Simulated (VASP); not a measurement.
Write the native input for VASP 6.6.1 that does the following.

```
Task                   : single point
Functional             : r2SCAN
Potentials or basis    : VASP PAW PBE potentials, release 64 (Ba_sv, N, F)
Cutoff                 : 520 eV
k mesh                 : 6 × 6 × 6
Occupations            : gaussian, width 0.01 eV
Spin                   : no spin polarisation
Dipole correction      : no
Further INCAR settings : ALGO = Normal; EDIFF = 1e-06; NBANDS = 24
```

Crystal: Ba2NF.

```xyz
4
Lattice="1.9048 1.0998 6.0667 -1.9048 1.0998 6.0667 0.0000 -2.1995 6.0667" Properties=species:S:1:pos:R:3 pbc="T T T"
Ba    0.0000    0.0000   13.7140
Ba    0.0000    0.0000    4.4861
N     0.0000    0.0000    9.1001
F     0.0000    0.0000    0.0000
```

These files were run (other wordings do the same):

POSCAR

```
Ba2NF
1.0
    1.9048348192      1.0997568956      6.0667011829
   -1.9048348192      1.0997568956      6.0667011829
    0.0000000000     -2.1995137912      6.0667011829
Ba N F
2 1 1
Direct
    0.7535142740      0.7535142740      0.7535142740
    0.2464857260      0.2464857260      0.2464857260
    0.5000000000      0.5000000000      0.5000000000
    0.0000000000      0.0000000000      0.0000000000
```

INCAR.step1

```
SYSTEM = Ba2NF
  PREC = Accurate
  ENCUT = 520
  ISMEAR = 0
  SIGMA = 0.01
  LREAL = .False.
  LASPH = .True.
  NELM = 60
  NBANDS = 24
  GGA = PE
  ALGO = Normal
  EDIFF = 1E-4
  LWAVE = .True.
  LCHARG = .False.
```

INCAR.step2

```
SYSTEM = Ba2NF
  PREC = Accurate
  ENCUT = 520
  EDIFF = 1E-6
  ISMEAR = 0
  SIGMA = 0.01
  LREAL = .False.
  LASPH = .True.
  NELM = 60
  ALGO = Normal
  ISIF = 2
  LWAVE = .False.
  LCHARG = .False.
  METAGGA = R2SCAN
  LMIXTAU = .True.
  NBANDS = 24
  ISTART = 1
```

KPOINTS

```
Automatic mesh
0
Gamma
  6 6 6
  0 0 0
```

Potentials or basis: VASP PAW PBE potentials, release 64 (Ba_sv, N, F).

The run is started by

```bash
$ cat potpaw_PBE.64/Ba_sv/POTCAR potpaw_PBE.64/N/POTCAR potpaw_PBE.64/F/POTCAR > POTCAR
$ cp INCAR.step1 INCAR
$ mpirun -np 1 vasp_std > vasp.out
$ cp INCAR.step2 INCAR
$ mpirun -np 1 vasp_std > vasp.out
```

Results of the run:

The pressure is 17.6 GPa and the largest force is 0.194 eV/Å. The band gap on the k mesh is 0.65 eV.

Caveat: the cell stands under pressure; semilocal functionals underestimate gaps, and a narrow one can read as zero; the PAW data sets were made with another functional, which shifts forces and pressure a little; spin-orbit coupling is left out, which moves the levels of the heavy elements.

Run time: 6.6 min on 1 thread of AMD EPYC 9R45 96-Core Processor (Zen 5) (shared host), peak memory 0.36 GiB.
